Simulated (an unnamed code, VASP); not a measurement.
# SiO2: VASP beside the unnamed code

Wanted: the spread between two codes on one cell, functional and k mesh. The structure shown is the end of the unnamed-code relaxation below.

Method: plane waves, with VASP 6.6.1 beside it; PBEsol, in the unnamed code.

## 1. The structure

The structure is tetragonal, space group P4_2/mnm (No. 136). Conventional cell: a = 4.234 Å, b = 4.234 Å, c = 2.598 Å, α = 90.00°, β = 90.00°, γ = 90.00°. Si has 6 O at 1.74 to 1.84 Å nearest. Nearest to O lie 3 Si at 1.74 to 1.84 Å. Farther neighbours and most contacts between anions are not listed.

## 2. The unnamed code: relaxation, PBEsol

The unnamed code runs on its PAW soft_1 files.

This run makes the geometry at which the two programs are then compared.

input.yaml reads:

```yaml
crystal:
  lattice:
    - [4.22600308, 0.0, 0.0]
    - [0.0, 4.22600308, 0.0]
    - [0.0, 0.0, 2.59774633]
  atoms:
    - { symbol: Si, position: [0.0, 0.0, 0.0] }
    - { symbol: Si, position: [0.5, 0.5, 0.5] }
    - { symbol: O, position: [0.3060585, 0.3060585, 0.0] }
    - { symbol: O, position: [0.1939415, 0.8060585, 0.5] }
    - { symbol: O, position: [0.6939415, 0.6939415, 0.0] }
    - { symbol: O, position: [0.8060585, 0.1939415, 0.5] }
kpoints:
  mp_grid: { grid: [7, 7, 10] }
scf:
  occupations: { method: fermi_dirac, width: 0.02 }
hamiltonian:
  xc: pbesol
  pseudopotentials: { kind: paw, paw: { folder: soft_1 }, xc_functional: pbe }
basis:
  ecutwfc: 600
output:
  forces: true
  stress: true
  write_density: true
  write_potential: true
  elf: true
  volumetric_format: npy
relax:
  f_tol: 0.005
  max_steps: 70
  cell: { stress_tol: 0.02, p_target: 0, fix: [c, alpha, beta, gamma] }
```

Command:

```sh
dft run input.yaml --threads 4 --pin off --max-ram 10240MiB --backend cpu --events-out ev --progress --plain --runs-dir out
```

Numbers of over 12 decimals in the logs are rounded to 6 here.

What it wrote:

```text
Engine: dft, aarch64-unknown-linux-gnu
Pseudopotentials: kind: paw
Pseudopotential: Si, paw, valence charge 4, recommended cutoff 420 eV (normal), soft_1/Si.paw
Pseudopotential: O, paw, valence charge 6, recommended cutoff 420 eV (normal), soft_1/O.paw
Functional definition: PBEsol
  exchange = pbesol_x
  correlation = pbesol_c
Crystal: 6 atoms, lattice volume = 46.393 Å³
Basis set: ecut = 600 eV, 1543 PW (Γ), exchange–correlation on 72×72×48 points (8 copies of the dense FFT grid, shifted against one another)
Bands: 22, of which v1, the nominal top of the filled ones, is band 16 counted from 1 (15 counted from 0)
Symmetry: 16 space group operations
Space group: P42/mnm (ITA 136), of the structure as read, at distance tolerance 3.6e-5 Å
k-points: 60 of 490
Non-local potential: Si, projectors of the file, l = 0: 2, l = 1: 2, l = 2: 1
Non-local potential: O, projectors of the file, l = 0: 2, l = 1: 2, l = 2: 1
PAW form: soft (Blöchl's): semilocal exchange-correlation on the pseudo side does not see the compensation charge
PAW frozen core: Si, regenerated for the run's functional, and the local potential with it (the file was generated under x = pbe(κ = 0.804, μ = 0.219515), c = pbe(β = 0.066725))
PAW frozen core: O, regenerated for the run's functional, and the local potential with it (the file was generated under x = pbe(κ = 0.804, μ = 0.219515), c = pbe(β = 0.066725))
PAW one-centre angular grid: Si, 110 points (default); XC on 64 Gauss nodes
PAW one-centre angular grid: O, 110 points (default); XC on 64 Gauss nodes
Initial density: superposition of atomic densities (chi_scale 0.1, normalization cell, long waves kept (reshape's long-wave potential 0.00 eV rms))
Initial wavefunctions: pseudopotential atomic-orbital guess
Functional: x = pbesol(κ = 0.804, μ = 0.123457), c = pbesol(β = 0.046)
SCF iter   1: F=—  HF=-3494.701186 eV  |F-HF|=—  |Δ(HF+E_count)|=         —  Δρ=1.37e-1  dr2=7.00e0  ethr=3.10e-3  ⟨swp⟩=6.1  Hψ=7275  notcnv=0
preconditioner: auto → none  [insulator: Δε(μ)=6.784 eV  Ē_g=19.648 eV  σ=0.020 eV  W_gap=1.00  n_scr=10 (ndim 8)  ℏωp=30.8 eV  f_vac=0.000  D(μ)=0.00/eV (n_scr^D=0)  ε∞_Penn≈3.5]
SCF iter   2: F=—  HF=-3492.889528 eV  |F-HF|=—  |Δ(HF+E_count)|=    1.81e0  Δρ=6.16e-2  dr2=6.33e-1  ethr=3.10e-3  ⟨swp⟩=3.0  Hψ=3284  notcnv=0  defer=99
SCF iter   3: F=—  HF=-3492.757990 eV  |F-HF|=—  |Δ(HF+E_count)|=   1.32e-1  Δρ=2.24e-2  dr2=8.36e-2  ethr=1.98e-3  ⟨swp⟩=2.3  Hψ=2397  notcnv=0  defer=99
SCF iter   4: F=—  HF=-3492.773812 eV  |F-HF|=—  |Δ(HF+E_count)|=   1.58e-2  Δρ=2.17e-3  dr2=9.05e-4  ethr=2.61e-4  ⟨swp⟩=2.0  Hψ=1701  notcnv=0  defer=100
SCF iter   5: F=—  HF=-3492.774244 eV  |F-HF|=—  |Δ(HF+E_count)|=   4.32e-4  Δρ=2.48e-4  dr2=9.36e-6  ethr=2.83e-6  ⟨swp⟩=2.1  Hψ=2095  notcnv=0  defer=100
SCF iter   6: F=—  HF=-3492.774264 eV  |F-HF|=—  |Δ(HF+E_count)|=   1.98e-5  Δρ=4.12e-5  dr2=4.97e-7  ethr=2.92e-8  ⟨swp⟩=2.0  Hψ=2198  notcnv=0  defer=100
SCF iter   7: F=-3492.774264 eV  HF=-3492.774264 eV  |F-HF|=3.27e-9  |Δ(HF+E_count)|=   1.39e-7  Δρ=5.45e-6  dr2=7.26e-9  ethr=3.13e-10  ⟨swp⟩=8.9  Hψ=8427  notcnv=0
SCF 1 converged in 7 iterations: F = -3492.774264 eV  dr2 = 7.26e-9
  greatest PAW one-centre occupation: 0.858 electrons in one spin orbital (limit 2), on the O atom at site 5 (counted from 0), in its partial waves of l = 0
relax step   1: F+E_penalty+E_count = -3492.77426385 eV  Δ(F+E_penalty+E_count) = +0.000e0 eV  max|allowed force component| = 7.530e-2 eV/Å  Δτ_max = 0.0000 Å  P = +7.258 GPa  Ω = 46.393 Å³  fix = [c, alpha, beta, gamma]  reactions: c +20.556 GPa  (7 SCF iters, dr2 threshold 1.00e-7 eV, accepted)
[...]
relax step   2: F+E_penalty+E_count = -3492.77475824 eV  Δ(F+E_penalty+E_count) = -4.944e-4 eV  max|allowed force component| = 5.855e-2 eV/Å  Δτ_max = 0.0010 Å  P = +7.138 GPa  Ω = 46.429 Å³  energy of the carried Pulay correction = -8.181e-6 eV  fix = [c, alpha, beta, gamma]  reactions: c +20.427 GPa  (3 SCF iters, dr2 threshold 6.00e-7 eV, accepted)
[...]
relax step   3: F+E_penalty+E_count = -3492.77553826 eV  Δ(F+E_penalty+E_count) = -7.800e-4 eV  max|allowed force component| = 1.044e-3 eV/Å  Δτ_max = 0.0036 Å  P = +6.620 GPa  Ω = 46.572 Å³  energy of the carried Pulay correction = -4.058e-5 eV  fix = [c, alpha, beta, gamma]  reactions: c +19.899 GPa  (4 SCF iters, dr2 threshold 6.00e-7 eV, accepted)
[...]
relax step   4: F+E_penalty+E_count = -3492.77558514 eV  Δ(F+E_penalty+E_count) = -4.688e-5 eV  max|allowed force component| = 1.228e-3 eV/Å  Δτ_max = 0.0000 Å  P = +6.621 GPa  Ω = 46.572 Å³  fix = [c, alpha, beta, gamma]  reactions: c +19.900 GPa  stress off target by 1.87e-2 GPa on what of the cell is left free  SCF on the basis re-selected at this cell (its energy is not comparable with the rows above)  (5 SCF iters)
basis re-selected at this cell: Δ(F+E_penalty+E_count) = -4.688e-5 eV, ΔP = +0.001 GPa vs the last step (what re-selecting the basis moved, of the pressure what is left beyond the Pulay correction that the steps carried, after the strain that the cell walked since its last selection, with what the two solves' SCF thresholds leave and, on support functions, any second-order correction that the steps lacked; it is no m [...]
SCF converged after 5 iterations
Free energy (F): -3492.775585 eV
Harris-Foulkes:  -3492.775585 eV  (|F-HF|=2.27e-12)
Internal energy: -3492.775585 eV  (E = F + TS)
E sigma→0 (E₀):  -3492.775585 eV
Fermi energy:    13.242142 eV
--- Per-component energies (eV) ---
  E_band       = 59.727765
  E_kinetic    = 786.339020
  E_local      = -1206.920448  (includes V_loc(G=0)·N_el)
  E_nonlocal   = 252.441232
  E_hartree    = 439.173541
  E_xc         = -401.438219
  E_vxc        = -468.134795  (∫ρ·V_xc dr)
  E_paw        = -1627.912402  (= ΣΔE_a)
  E_vpaw       = -182.345178  (= ΣTr[D̂ρ^β])
  E_aug_tail   = 0.000826  (compensation charges beyond the density's cutoff)
  E_ewald      = -1734.663409
  E_core_change = 0.204273  (= ΣΔE_core)
  E_smearing   = -0.000000  (= −TS)
  E_closure    = 0.000000  (closes the sum)
  Σ components = -3492.775585   (vs F -3492.775585, Δ=0.00e0)
--- Forces (eV/Å), atoms counted from 1 ---
  atom   1  Si    -0.00000000     0.00000000     0.00000000
  atom   2  Si    -0.00000000    -0.00000000     0.00000000
  atom   3  O      0.00122812     0.00122812     0.00000000
  atom   4  O     -0.00122812     0.00122812     0.00000000
  atom   5  O     -0.00122812    -0.00122812     0.00000000
  atom   6  O      0.00122812    -0.00122812     0.00000000
  max |Σ_I F_I| component: 4.77e-18 eV/Å
--- Stress (GPa, compression-positive) ---
       -0.018738       0.000000       0.000000
        0.000000      -0.018738       0.000000
        0.000000       0.000000      19.899849
  P = ⅓ Tr σ = 6.6208 GPa (66.208 kbar)
--- Band table (eV; the first three rows and the last of 60) ---
  k-point 0: bands = [... 12 lower, 8.0243, 9.4604, 9.4604, 10.3705, 16.1135, 17.5665, 19.3160, 19.3160, ... 2 higher]
  k-point 1: bands = [... 12 lower, 7.4880, 9.3719, 9.3719, 10.2694, 16.5847, 18.3411, 19.8985, 19.8985, ... 2 higher]
  k-point 2: bands = [... 12 lower, 6.4288, 9.0823, 9.0823, 9.9387, 17.4906, 20.0081, 20.5933, 21.2042, ... 2 higher]
  k-point 59: bands = [... 12 lower, 8.3725, 8.4109, 8.7448, 8.8503, 17.5188, 17.5276, 21.0831, 21.1485, ... 2 higher]
--- Relaxed structure (3 steps of the walk, 3 accepted, 1 SCFs on fresh bases) ---
  F+E_penalty+E_count = -3492.77558514 eV   max|allowed force component| = 1.228e-3 eV/Å   (the final SCF, on the basis selected at the relaxed cell)
  cell:  # Å, volume = 46.5719 Å³
    - [4.234126, 0.0, 0.0]
    - [0.0, 4.234126, 0.0]
    - [0.0, 0.0, 2.59774633]
  atoms:
    - { symbol: Si, position: [0, 0, 0.0] }
    - { symbol: Si, position: [0.5, 0.5, 0.500000] }
    - { symbol: O, position: [0.306827, 0.306827, 0.0] }
    - { symbol: O, position: [0.193173, 0.806827, 0.500000] }
    - { symbol: O, position: [0.693173, 0.693173, 0.0] }
    - { symbol: O, position: [0.806827, 0.193173, 0.500000] }
```

Together with a second run for the bands (not shown), it took 9.6 s on 4 threads of Arm Neoverse V1, shared host.

Reading the cycles: dr2 is the Hartree energy of the density residual (eV), the measure of convergence; HF is the Harris–Foulkes estimate of the energy, which meets the free energy F at convergence.

## 3. VASP: single point, PBEsol, pair 1

The same cell, functional, mesh and smearing now go to VASP, with its own data sets.

Lines of VASP's logs that name or quote its potential files are left out.

INCAR reads:

```
SYSTEM = SiO2
PREC = Accurate
ENCUT = 600
EDIFF = 1E-06
NELM = 120
ISMEAR = -1
SIGMA = 0.02
LREAL = .FALSE.
ALGO = Normal
GGA = PS
NBANDS = 22
LORBIT = 11
LWAVE = .FALSE.
LCHARG = .FALSE.
ISIF = 2
LASPH = .TRUE.
GGA_COMPAT = .FALSE.
EFERMI = MIDGAP
KPAR = 2
```

POSCAR reads:

```
SiO2
1.0
    4.2341261740      0.0000000000      0.0000000000
    0.0000000000      4.2341261740      0.0000000000
    0.0000000000      0.0000000000      2.5977463300
Si O
2 4
Direct
    0.0000000000      0.0000000000      0.0000000000
    0.5000000000      0.5000000000      0.5000000000
    0.3068265405      0.3068265405      0.0000000000
    0.1931734595      0.8068265405      0.5000000000
    0.6931734595      0.6931734595      0.0000000000
    0.8068265405      0.1931734595      0.5000000000
```

KPOINTS reads:

```
Automatic mesh
0
Gamma
7 7 10
0 0 0
```

Potentials, in the order of the species: Si and O (PBE family, release 64).

Command:

```sh
mpirun -np 2 vasp_std
```

What it wrote:

```text
[banner, memory and clock lines left out]
running    2 mpi-ranks, on    1 nodes
 distrk:  each k-point on    1 cores,    2 groups
 distr:  one band on    1 cores,    1 groups

 POSCAR found type information on POSCAR SiO
 POSCAR found :  2 types and       6 ions
|                                                                             |
|               ----> ADVICE to this user running VASP <----                  |
|                                                                             |
|     You enforced a specific xc type in the INCAR file but a different       |
|     [... a line on the potential file left out ...]
|     I HOPE YOU KNOW WHAT YOU ARE DOING!                                     |
|                                                                             |

 LDA part: xc-table for (Slater+PW92), standard interpolation
 POSCAR, INCAR and KPOINTS ok, starting setup
 FFT: planning ... GRIDC
 FFT: planning ... GRID_SOFT
 FFT: planning ... GRID
 WAVECAR not read
 entering main loop
       N       E                     dE             d eps       ncg     rms          rms(c)
DAV:   1     0.168016920387E+03    0.16802E+03   -0.19652E+04  2640   0.158E+03
DAV:   2    -0.453335404209E+02   -0.21335E+03   -0.20237E+03  3442   0.319E+02
DAV:   3    -0.530553232125E+02   -0.77218E+01   -0.76917E+01  3348   0.622E+01
DAV:   4    -0.531117929879E+02   -0.56470E-01   -0.56438E-01  3282   0.607E+00
DAV:   5    -0.531123284537E+02   -0.53547E-03   -0.53541E-03  3276   0.570E-01    0.174E+01
DAV:   6    -0.489408130716E+02    0.41715E+01   -0.14346E+01  3162   0.258E+01    0.829E+00
DAV:   7    -0.489085158537E+02    0.32297E-01   -0.51165E-01  3174   0.468E+00    0.305E+00
DAV:   8    -0.488988224460E+02    0.96934E-02   -0.19686E-02  3156   0.137E+00    0.998E-01
DAV:   9    -0.488989705502E+02   -0.14810E-03   -0.50432E-03  3288   0.683E-01    0.261E-01
DAV:  10    -0.488990657536E+02   -0.95203E-04   -0.33240E-04  3204   0.154E-01    0.338E-02
DAV:  11    -0.488990526514E+02    0.13102E-04   -0.56297E-05  3258   0.564E-02    0.106E-02
DAV:  12    -0.488990527121E+02   -0.60699E-07   -0.69413E-06  3192   0.198E-02
   1 F= -.48899053E+02 E0= -.48899053E+02  d E =0.000000E+00
```

OUTCAR, selected parts (step 3):

```text
ion  position               nearest neighbor table
   1  0.000  0.000  0.000-   4 1.74   6 1.74   4 1.74   6 1.74   5 1.84   3 1.84
   2  0.500  0.500  0.500-   3 1.74   5 1.74   3 1.74   5 1.74   4 1.84   6 1.84
   3  0.307  0.307  0.000-   2 1.74   2 1.74   1 1.84
   4  0.193  0.807  0.500-   1 1.74   1 1.74   2 1.84
   5  0.693  0.693  0.000-   2 1.74   2 1.74   1 1.84
   6  0.807  0.193  0.500-   1 1.74   1 1.74   2 1.84

  LATTYP: Found a simple tetragonal cell.
 ALAT       =     4.2341261740
 C/A-ratio  =     0.6135259610

 Subroutine GETGRP returns: Found 16 space group operations
 (whereof  8 operations were pure point group operations)

The static configuration has the point symmetry D_2h.
 The point group associated with its full space group is D_4h.

 Found     60 irreducible k-points:

   k-points           NKPTS =     60   k-points in BZ     NKDIM =     60   number of bands    NBANDS=     22

   dimension x,y,z NGX =    36 NGY =   36 NGZ =   24
   dimension x,y,z NGXF=    72 NGYF=   72 NGZF=   48

   ENCUT  =  600.0 eV  44.10 Ry    6.64 a.u.   8.46  8.46  5.19*2*pi/ulx,y,z

   NELECT =      32.0000    total number of electrons

 k-points in reciprocal lattice and weights: Automatic mesh
   0.00000000  0.00000000  0.00000000       0.002
   0.14285714  0.00000000  0.00000000       0.008
   0.28571429  0.00000000  0.00000000       0.008
   0.42857143  0.00000000  0.00000000       0.008
   0.14285714  0.14285714  0.00000000       0.008
   0.28571429  0.14285714  0.00000000       0.016
   0.42857143  0.14285714  0.00000000       0.016
   0.28571429  0.28571429  0.00000000       0.008
   0.42857143  0.28571429  0.00000000       0.016
[...]
0.42857143  0.28571429  0.50000000       0.016
   0.42857143  0.42857143  0.50000000       0.008

 average (electrostatic) potential at core
       1 -80.8978       2 -80.8978       3 -66.7615       4 -66.7615       5 -66.7615
       6 -66.7615

 E-fermi :  10.9440

 k-point     1 :       0.0000    0.0000    0.0000
  band No.  band energies     occupation
    ...
     12       5.1470      2.00000
     13       5.7235      2.00000
     14       7.1659      2.00000
     15       7.1659      2.00000
     16       8.0733      2.00000
     17      13.8147      0.00000
     18      15.2457      0.00000
     19      17.0066      0.00000
     20      17.0066      0.00000
     21      18.9622      0.00000
    ...

 k-point     2 :       0.1429    0.0000    0.0000
  band No.  band energies     occupation
    ...
     12       5.1894      2.00000
     13       5.7519      2.00000
     14       6.7121      2.00000
     15       7.1256      2.00000
     16       7.9128      2.00000
     17      14.1430      0.00000
     18      15.4156      0.00000
     19      16.9731      0.00000
     20      17.0489      0.00000
     21      19.3553      0.00000
    ...

 k-point     3 :       0.2857    0.0000    0.0000
  band No.  band energies     occupation
    ...
     12       5.3064      2.00000
     13       5.6474      2.00000
     14       5.7371      2.00000
     15       7.0213      2.00000
     16       7.4776      2.00000
     17      14.9051      0.00000
     18      15.8718      0.00000
     19      17.1308      0.00000
     20      17.1901      0.00000
     21      19.4014      0.00000
    ...

  Total        0.0156750      0.0156750      6.1800770      0.0000000      0.0000000      0.0000000
  in kB        0.5392553      0.5392553    212.6082620      0.0000000      0.0000000      0.0000000
  external PRESSURE =      71.2289242 kB  Pullay stress =       0.0000000 kB

  energy-cutoff  :      600.00
  volume of cell :       46.57
      direct lattice vectors                 reciprocal lattice vectors
     4.234126174  0.000000000  0.000000000     0.236176240  0.000000000  0.000000000
     0.000000000  4.234126174  0.000000000     0.000000000  0.236176240  0.000000000
     0.000000000  0.000000000  2.597746330     0.000000000  0.000000000  0.384949057

 POSITION                                       TOTAL-FORCE (eV/Angst)
 -----------------------------------------------------------------------------------
      0.00000      0.00000      0.00000        -0.000000      0.000000     -0.000000
      2.11706      2.11706      1.29887        -0.000000      0.000000     -0.000000
      1.29914      1.29914      0.00000        -0.039457     -0.039457      0.000000
      0.81792      3.41621      1.29887         0.039457     -0.039457      0.000000
      2.93498      2.93498      0.00000         0.039457      0.039457     -0.000000
      3.41621      0.81792      1.29887        -0.039457      0.039457     -0.000000
 -----------------------------------------------------------------------------------
    total drift:                                0.000000      0.000000     -0.000000

  FREE ENERGIE OF THE ION-ELECTRON SYSTEM (eV)
  ---------------------------------------------------
  free  energy   TOTEN  =       -48.8990527121 eV

  energy  without entropy=      -48.8990527121  energy(sigma->0) =      -48.89905271

 total charge
# of ion       s       p       d       tot
------------------------------------------
    1        0.595   0.896   0.000   1.491
    2        0.595   0.896   0.000   1.491
    3        1.542   3.683   0.000   5.225
    4        1.542   3.683   0.000   5.225
    5        1.542   3.683   0.000   5.225
    6        1.542   3.683   0.000   5.225
--------------------------------------------------
tot          7.360  16.524   0.000  23.883

[... 3 further parts left out ...]
```

The run ends at a pressure of 7.12 GPa, with forces up to 0.056 eV/Å.

## 4. Differences

Known differences besides the potentials themselves: the unnamed code makes its cores anew for this functional, VASP keeps those of its PBE data sets; the unnamed code's pressure holds a Pulay correction, VASP's none. Total energies have different zeros and are not compared.

The two programs side by side:

```
              quantity  unnamed  VASP  difference
        pressure (GPa)    6.62   7.12       -0.50
gap on the k mesh (eV)   5.743  5.741      +0.002
```

Forces (eV/Å; atoms numbered as in POSCAR):

```
atom        unnamed x, y, z           VASP x, y, z
 Si1    0.000, 0.000, 0.000    0.000, 0.000, 0.000
 Si2    0.000, 0.000, 0.000    0.000, 0.000, 0.000
  O3    0.001, 0.001, 0.000  -0.039, -0.039, 0.000
  O4   -0.001, 0.001, 0.000   0.039, -0.039, 0.000
  O5  -0.001, -0.001, 0.000    0.039, 0.039, 0.000
  O6   0.001, -0.001, 0.000   -0.039, 0.039, 0.000
```

The forces differ by 27 meV/Å r.m.s., where the r.m.s. force is 0.001 eV/Å in the unnamed code and 0.026 eV/Å in VASP: the atoms lie near their places of rest in the unnamed code, so a percentage would say little (all taken over all components). A gap on the mesh is an upper bound, since the band edges may lie between its points.

## 5. The unnamed code: relaxation, PBEsol

This run makes the geometry at which the two programs are then compared. The cell compared in this pair holds 46.93 Å³, against 46.57 Å³ for the pair before.

The structure compared here is the end of the unnamed-code relaxation.

Changes to input.yaml since step 2:

```diff
@@ -2,5 +2,5 @@
   lattice:
-    - [4.22600308, 0.0, 0.0]
-    - [0.0, 4.22600308, 0.0]
-    - [0.0, 0.0, 2.59774633]
+    - [4.20503036, 0.0, 0.0]
+    - [0.0, 4.20503036, 0.0]
+    - [0.0, 0.0, 2.65130811]
   atoms:
@@ -24,6 +24,2 @@
   stress: true
-  write_density: true
-  write_potential: true
-  elf: true
-  volumetric_format: npy
 relax:
```

Command:

```sh
dft run input.yaml --threads 4 --pin off --max-ram 10240MiB --backend cpu --events-out ev --progress --plain --runs-dir out
```

What it wrote:

```text
[...]
Crystal: 6 atoms, lattice volume = 46.881 Å³
Basis set: ecut = 600 eV, 1559 PW (Γ), exchange–correlation on 72×72×48 points (8 copies of the dense FFT grid, shifted against one another)
Bands: 22, of which v1, the nominal top of the filled ones, is band 16 counted from 1 (15 counted from 0)
Symmetry: 16 space group operations
[...]
k-points: 60 of 490
[...]
cell:  # Å, volume = 46.9339 Å³
    - [4.207396, 0, 0.0]
    - [0, 4.207396, 0.0]
    - [0.0, 0.0, 2.65130811]
  atoms:
    - { symbol: Si, position: [0, 0, 0.0] }
    - { symbol: Si, position: [0.500000, 0.500000, 0.5] }
    - { symbol: O, position: [0.306331, 0.306331, 0.0] }
    - { symbol: O, position: [0.193669, 0.806331, 0.5] }
    - { symbol: O, position: [0.693669, 0.693669, 0.0] }
    - { symbol: O, position: [0.806331, 0.193669, 0.5] }
[key lines of the parts left out:]
SCF converged after 5 iterations
Free energy (F): -3492.852590 eV
Fermi energy:    13.059176 eV
P = ⅓ Tr σ = 2.0747 GPa (20.747 kbar)
```

Together with a second run for the bands (not shown), it took 9.2 s on 4 threads of Arm Neoverse V1, shared host.

[end of part 1 of 2]

[Lines on the potential files, build, host, timing and source positions are cut from VASP's logs without a mark.]

[Logs are printed without paths, hosts, clocks, repeated set-up lines and the standing remarks that a program may print on its own settings, such as how far it seeks lower states.]

[Hosts, paths, dates, database ids (printed as entryN), source tags and the programs' standing remarks are cut or masked in the printed files.]

[VASP runs that did not converge can be left out without a line of their own.]
